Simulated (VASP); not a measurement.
# Co3O4 (Fd-3m) in VASP: a series of runs, part 2 of 2

VASP 6.6.1.

### Step 4. Single point, PBEsol+U, collinear spin, typed start

Input file INCAR:

```
ALGO = Fast ; EDIFF = 1E-6
ENCUT = 520 ; GGA = PS
ISIF = 2 ; ISMEAR = 0
ISPIN = 2 ; LASPH = True
LCHARG = False ; LDAU = True
LDAUJ = 0 0 ; LDAUL = 2 -1
LDAUPRINT = 1 ; LDAUTYPE = 2
LDAUU = 3.1 0 ; LMAXMIX = 4
LORBIT = 11 ; LREAL = False
LWAVE = False ; MAGMOM = 3 3 3 3 3 3 0 0 0 0 0 0 0 0
NBANDS = 68 ; NELM = 150
PREC = Accurate ; SIGMA = 0.1
```

Input file KPOINTS:

```
k-points
0
Gamma
  3 3 3
```

Input file POSCAR:

```
Co3O4
1.0
    0.0000000000      4.0549500000      4.0549500000
    4.0549500000      0.0000000000      4.0549500000
    4.0549500000      4.0549500000      0.0000000000
Co O
6 8
Direct
    0.7500000000      0.7500000000      0.7500000000
    0.5000000000      0.5000000000      0.5000000000
    0.1250000000      0.1250000000      0.1250000000
    0.6250000000      0.1250000000      0.1250000000
    0.1250000000      0.1250000000      0.6250000000
    0.1250000000      0.6250000000      0.1250000000
    0.8879000000      0.8879000000      0.8879000000
    0.9137000000      0.3621000000      0.3621000000
    0.8879000000      0.8879000000      0.3363000000
    0.3621000000      0.9137000000      0.3621000000
    0.3363000000      0.8879000000      0.8879000000
    0.3621000000      0.3621000000      0.3621000000
    0.8879000000      0.3363000000      0.8879000000
    0.3621000000      0.3621000000      0.9137000000
```

Potentials or basis: VASP PAW PBE potentials, release 64 (Co, O).

Started as:

```sh
cat potpaw_PBE.64/Co/POTCAR potpaw_PBE.64/O/POTCAR > POTCAR
mpirun -np 1 vasp_std > vasp.out
```

OUTCAR:

```text
EDIFF = 1E-6
   ENCUT = 520
   GGA = PS
   ISIF = 2
   ISMEAR = 0
   ISPIN = 2
   LASPH = True
   LORBIT = 11
   LREAL = False
   NELM = 150
   PREC = Accurate

 ion  position               nearest neighbor table
   1  0.750  0.750  0.750-   9 1.94  11 1.94  13 1.94   7 1.94
   2  0.500  0.500  0.500-   8 1.94  10 1.94  14 1.94  12 1.94
   3  0.125  0.125  0.125-   8 1.93  10 1.93  11 1.93  13 1.93   9 1.93  14 1.93   4 2.87   5 2.87
                             6 2.87   5 2.87   6 2.87   4 2.87
   4  0.625  0.125  0.125-   7 1.93  12 1.93  10 1.93   9 1.93  13 1.93  14 1.93   3 2.87   5 2.87
                             6 2.87   3 2.87   5 2.87   6 2.87
   5  0.125  0.125  0.625-   7 1.93  12 1.93  10 1.93  11 1.93   8 1.93  13 1.93   3 2.87   3 2.87
                             4 2.87   6 2.87   6 2.87   4 2.87
   6  0.125  0.625  0.125-   7 1.93  12 1.93   9 1.93  11 1.93   8 1.93  14 1.93   3 2.87   5 2.87
                             3 2.87   4 2.87   5 2.87   4 2.87
   7  0.888  0.888  0.888-   4 1.93   5 1.93   6 1.93   1 1.94
   8  0.914  0.362  0.362-   3 1.93   5 1.93   6 1.93   2 1.94
   9  0.888  0.888  0.336-   3 1.93   4 1.93   6 1.93   1 1.94
  10  0.362  0.914  0.362-   3 1.93   4 1.93   5 1.93   2 1.94
  11  0.336  0.888  0.888-   3 1.93   5 1.93   6 1.93   1 1.94
  12  0.362  0.362  0.362-   4 1.93   5 1.93   6 1.93   2 1.94
  13  0.888  0.336  0.888-   3 1.93   4 1.93   5 1.93   1 1.94
  14  0.362  0.362  0.914-   3 1.93   4 1.93   6 1.93   2 1.94

  LATTYP: Found a face centered cubic cell.
 ALAT       =     8.1099000000

  Lattice vectors:

 A1 = (   0.0000000000,   4.0549500000,   4.0549500000)
 A2 = (   4.0549500000,   0.0000000000,   4.0549500000)
 A3 = (   4.0549500000,   4.0549500000,   0.0000000000)

Analysis of symmetry for initial positions (statically):
=====================================================================
 Subroutine PRICEL returns:
 Original cell was already a primitive cell.

 Routine SETGRP: Setting up the symmetry group for a
 face centered cubic supercell.

 Subroutine GETGRP returns: Found 48 space group operations
 (whereof 24 operations were pure point group operations)
 out of a pool of 48 trial point group operations.

The static configuration has the point symmetry T_d .
 The point group associated with its full space group is O_h .

Analysis of symmetry for dynamics (positions and initial velocities):
=====================================================================
 Subroutine PRICEL returns:
 Original cell was already a primitive cell.

 Routine SETGRP: Setting up the symmetry group for a
 face centered cubic supercell.

 Subroutine GETGRP returns: Found 48 space group operations
 (whereof 24 operations were pure point group operations)
 out of a pool of 48 trial point group operations.

The dynamic configuration has the point symmetry T_d .
 The point group associated with its full space group is O_h .

Analysis of structural, dynamic, and magnetic symmetry:
=====================================================================
 Subroutine PRICEL returns:
 Original cell was already a primitive cell.

 Routine SETGRP: Setting up the symmetry group for a
 face centered cubic supercell.

 Subroutine GETGRP returns: Found 48 space group operations
 (whereof 24 operations were pure point group operations)
 out of a pool of 48 trial point group operations.

The overall configuration has the point symmetry T_d .
[... 344 lines left out ...]

 number of electron     102.0000006 magnetization      15.6588265

 Free energy of the ion-electron system (eV)
  ---------------------------------------------------
  ext. energy  EPLUGINS =         0.00000000
  ---------------------------------------------------
  free energy    TOTEN  =       -85.59120001 eV

  energy without entropy =      -85.47810282  energy(sigma->0) =      -85.53465141

 E-fermi :   6.7043     XC(G=0): -12.2893

 val. band max:        6.6892421169   @ k =  -0.3333   0.3333   0.0000
 cond. band min:       6.7213954170   @ k =   0.3333   0.3333   0.0000
 fundamental gap:      0.0321533002
 Fermi energy:         6.7042594479

 spin component 1

 k-point     1 :       0.0000    0.0000    0.0000
  band No.  band energies     occupation
      1     -13.8468      1.00000
      2     -12.4013      1.00000
      3     -12.2416      1.00000
      4     -12.2416      1.00000
      5     -12.2416      1.00000
      6     -12.0909      1.00000
[... 253 lines left out ...]
     62       7.0393      0.00000
     63      12.3760      0.00000
 Fermi energy:         6.7042594479

 spin component 2

 k-point     1 :       0.0000    0.0000    0.0000
  band No.  band energies     occupation
      1     -13.5247      1.00000
      2     -12.0650      1.00000
      3     -11.7375      1.00000
      4     -11.7375      1.00000
      5     -11.7375      1.00000
      6     -11.7008      1.00000
[... 253 lines left out ...]
     62       9.9606      0.00000
     63      13.0469      0.00000
 [bands above 63 left out]

------------------------ aborting loop because EDIFF is reached ----------------------------------------

  FORCE on cell =-STRESS in cart. coord.  units (eV):
  Direction    XX          YY          ZZ          XY          YZ          ZX
  --------------------------------------------------------------------------------------
  -------------------------------------------------------------------------------------
  Total        4.2050475      4.2050475      4.2050475      0.0000000      0.0000000      0.0000000
  in kB       50.5236812     50.5236812     50.5236812      0.0000000      0.0000000      0.0000000
  external PRESSURE =      50.5236812 kB  Pullay stress =       0.0000000 kB

 VOLUME and BASIS-vectors are now :
 -----------------------------------------------------------------------------
  energy-cutoff  :      520.00
  volume of cell :      133.35
      direct lattice vectors                 reciprocal lattice vectors
     0.000000000  4.054950000  4.054950000    -0.123306083  0.123306083  0.123306083
     4.054950000  0.000000000  4.054950000     0.123306083 -0.123306083  0.123306083
     4.054950000  4.054950000  0.000000000     0.123306083  0.123306083 -0.123306083

 POSITION                                       TOTAL-FORCE (eV/Angst)
 -----------------------------------------------------------------------------------
      6.08242      6.08242      6.08242         0.000000     -0.000000      0.000000
      4.05495      4.05495      4.05495         0.000000     -0.000000     -0.000000
      1.01374      1.01374      1.01374         0.000000     -0.000000      0.000000
      1.01374      3.04121      3.04121         0.000000     -0.000000     -0.000000
      3.04121      3.04121      1.01374         0.000000     -0.000000      0.000000
      3.04121      1.01374      3.04121         0.000000     -0.000000     -0.000000
      7.20078      7.20078      7.20078        -0.982975     -0.982975     -0.982975
      2.93659      5.17331      5.17331         0.982975     -0.982975     -0.982975
      4.96407      4.96407      7.20078         0.982975      0.982975     -0.982975
      5.17331      2.93659      5.17331        -0.982975      0.982975     -0.982975
      7.20078      4.96407      4.96407        -0.982975      0.982975      0.982975
      2.93659      2.93659      2.93659         0.982975      0.982975      0.982975
      4.96407      7.20078      4.96407         0.982975     -0.982975      0.982975
      5.17331      5.17331      2.93659        -0.982975     -0.982975      0.982975
 -----------------------------------------------------------------------------------
    total drift:                                0.000000      0.000000      0.000000

  FREE ENERGIE OF THE ION-ELECTRON SYSTEM (eV)
  ---------------------------------------------------
  free  energy   TOTEN  =       -85.5912000126 eV

  energy  without entropy=      -85.4781028161  energy(sigma->0) =      -85.53465141

 total charge

# of ion       s       p       d       tot
------------------------------------------
    1        0.382   0.486   7.050   7.918
    2        0.382   0.486   7.050   7.918
    3        0.409   0.626   7.270   8.306
    4        0.409   0.626   7.270   8.306
    5        0.409   0.626   7.270   8.306
    6        0.409   0.626   7.270   8.306
    7        1.565   3.429   0.000   4.994
    8        1.565   3.429   0.000   4.994
    9        1.565   3.429   0.000   4.994
   10        1.565   3.429   0.000   4.994
   11        1.565   3.429   0.000   4.994
   12        1.565   3.429   0.000   4.994
   13        1.565   3.429   0.000   4.994
   14        1.565   3.429   0.000   4.994
--------------------------------------------------
tot         14.925  30.907  43.182  89.014

 magnetization (x)

# of ion       s       p       d       tot
------------------------------------------
    1        0.018   0.054   2.714   2.786
    2        0.018   0.054   2.714   2.786
    3        0.018   0.029   2.104   2.152
    4        0.018   0.029   2.104   2.152
    5        0.018   0.029   2.104   2.152
    6        0.018   0.029   2.104   2.152
    7        0.020   0.144   0.000   0.163
    8        0.020   0.144   0.000   0.163
    9        0.020   0.144   0.000   0.163
   10        0.020   0.144   0.000   0.163
   11        0.020   0.144   0.000   0.163
   12        0.020   0.144   0.000   0.163
   13        0.020   0.144   0.000   0.163
   14        0.020   0.144   0.000   0.163
--------------------------------------------------
tot          0.264   1.376  13.846  15.486
```

Wall time 6 min (1 thread of Intel Xeon Platinum 8488C (Sapphire Rapids), shared host); peak memory 0.41 GiB.

What came out:

```yaml
Free_energy: -85.5912 eV
Pressure: 5.1 GPa
Largest_force: 1.703 eV/Å
Band_gap_on_the_k_mesh: none (metal or under the smearing width)
Net_moment: 15.66 μB per cell
Site_moments: Co +2.79, +2.15; O +0.16 μB
Valence_electrons_inside_the_program's_atomic_spheres: Co 7.92, 8.31; O 4.99
```

Forces in eV/Å, atoms in the order of the input:
```
Co   0.000  0.000  0.000
Co   0.000  0.000  0.000
Co   0.000  0.000  0.000
Co   0.000  0.000  0.000
Co   0.000  0.000  0.000
Co   0.000  0.000  0.000
O   -0.983 -0.983 -0.983
O    0.983 -0.983 -0.983
O    0.983  0.983 -0.983
O   -0.983  0.983 -0.983
O   -0.983  0.983  0.983
O    0.983  0.983  0.983
O    0.983 -0.983  0.983
O   -0.983 -0.983  0.983
```

Eigenvalues of the final occupation matrices:
```
    site  spin  trace               eigenvalues
site 1 d     1   4.90  0.97 0.97 0.98 0.98 0.98
site 1 d     2   2.18  0.29 0.29 0.53 0.53 0.53
site 2 d     1   4.90  0.97 0.97 0.98 0.98 0.98
site 2 d     2   2.18  0.29 0.29 0.53 0.53 0.53
site 3 d     1   4.71  0.89 0.89 0.97 0.97 0.97
site 3 d     2   2.60  0.27 0.27 0.58 0.58 0.89
site 4 d     1   4.71  0.89 0.89 0.97 0.97 0.97
site 4 d     2   2.60  0.27 0.27 0.58 0.58 0.89
site 5 d     1   4.71  0.89 0.89 0.97 0.97 0.97
site 5 d     2   2.60  0.27 0.27 0.58 0.58 0.89
site 6 d     1   4.71  0.89 0.89 0.97 0.97 0.97
site 6 d     2   2.60  0.27 0.27 0.58 0.58 0.89
```

Caveat: the k mesh is coarse (spacing up to 0.45 Å⁻¹), so the values aren't converged; the PAW data sets were made with another functional, which shifts forces and pressure a little; the cell was measured hot, at 773 K. The state reached can hang on the start; a lower one may exist.
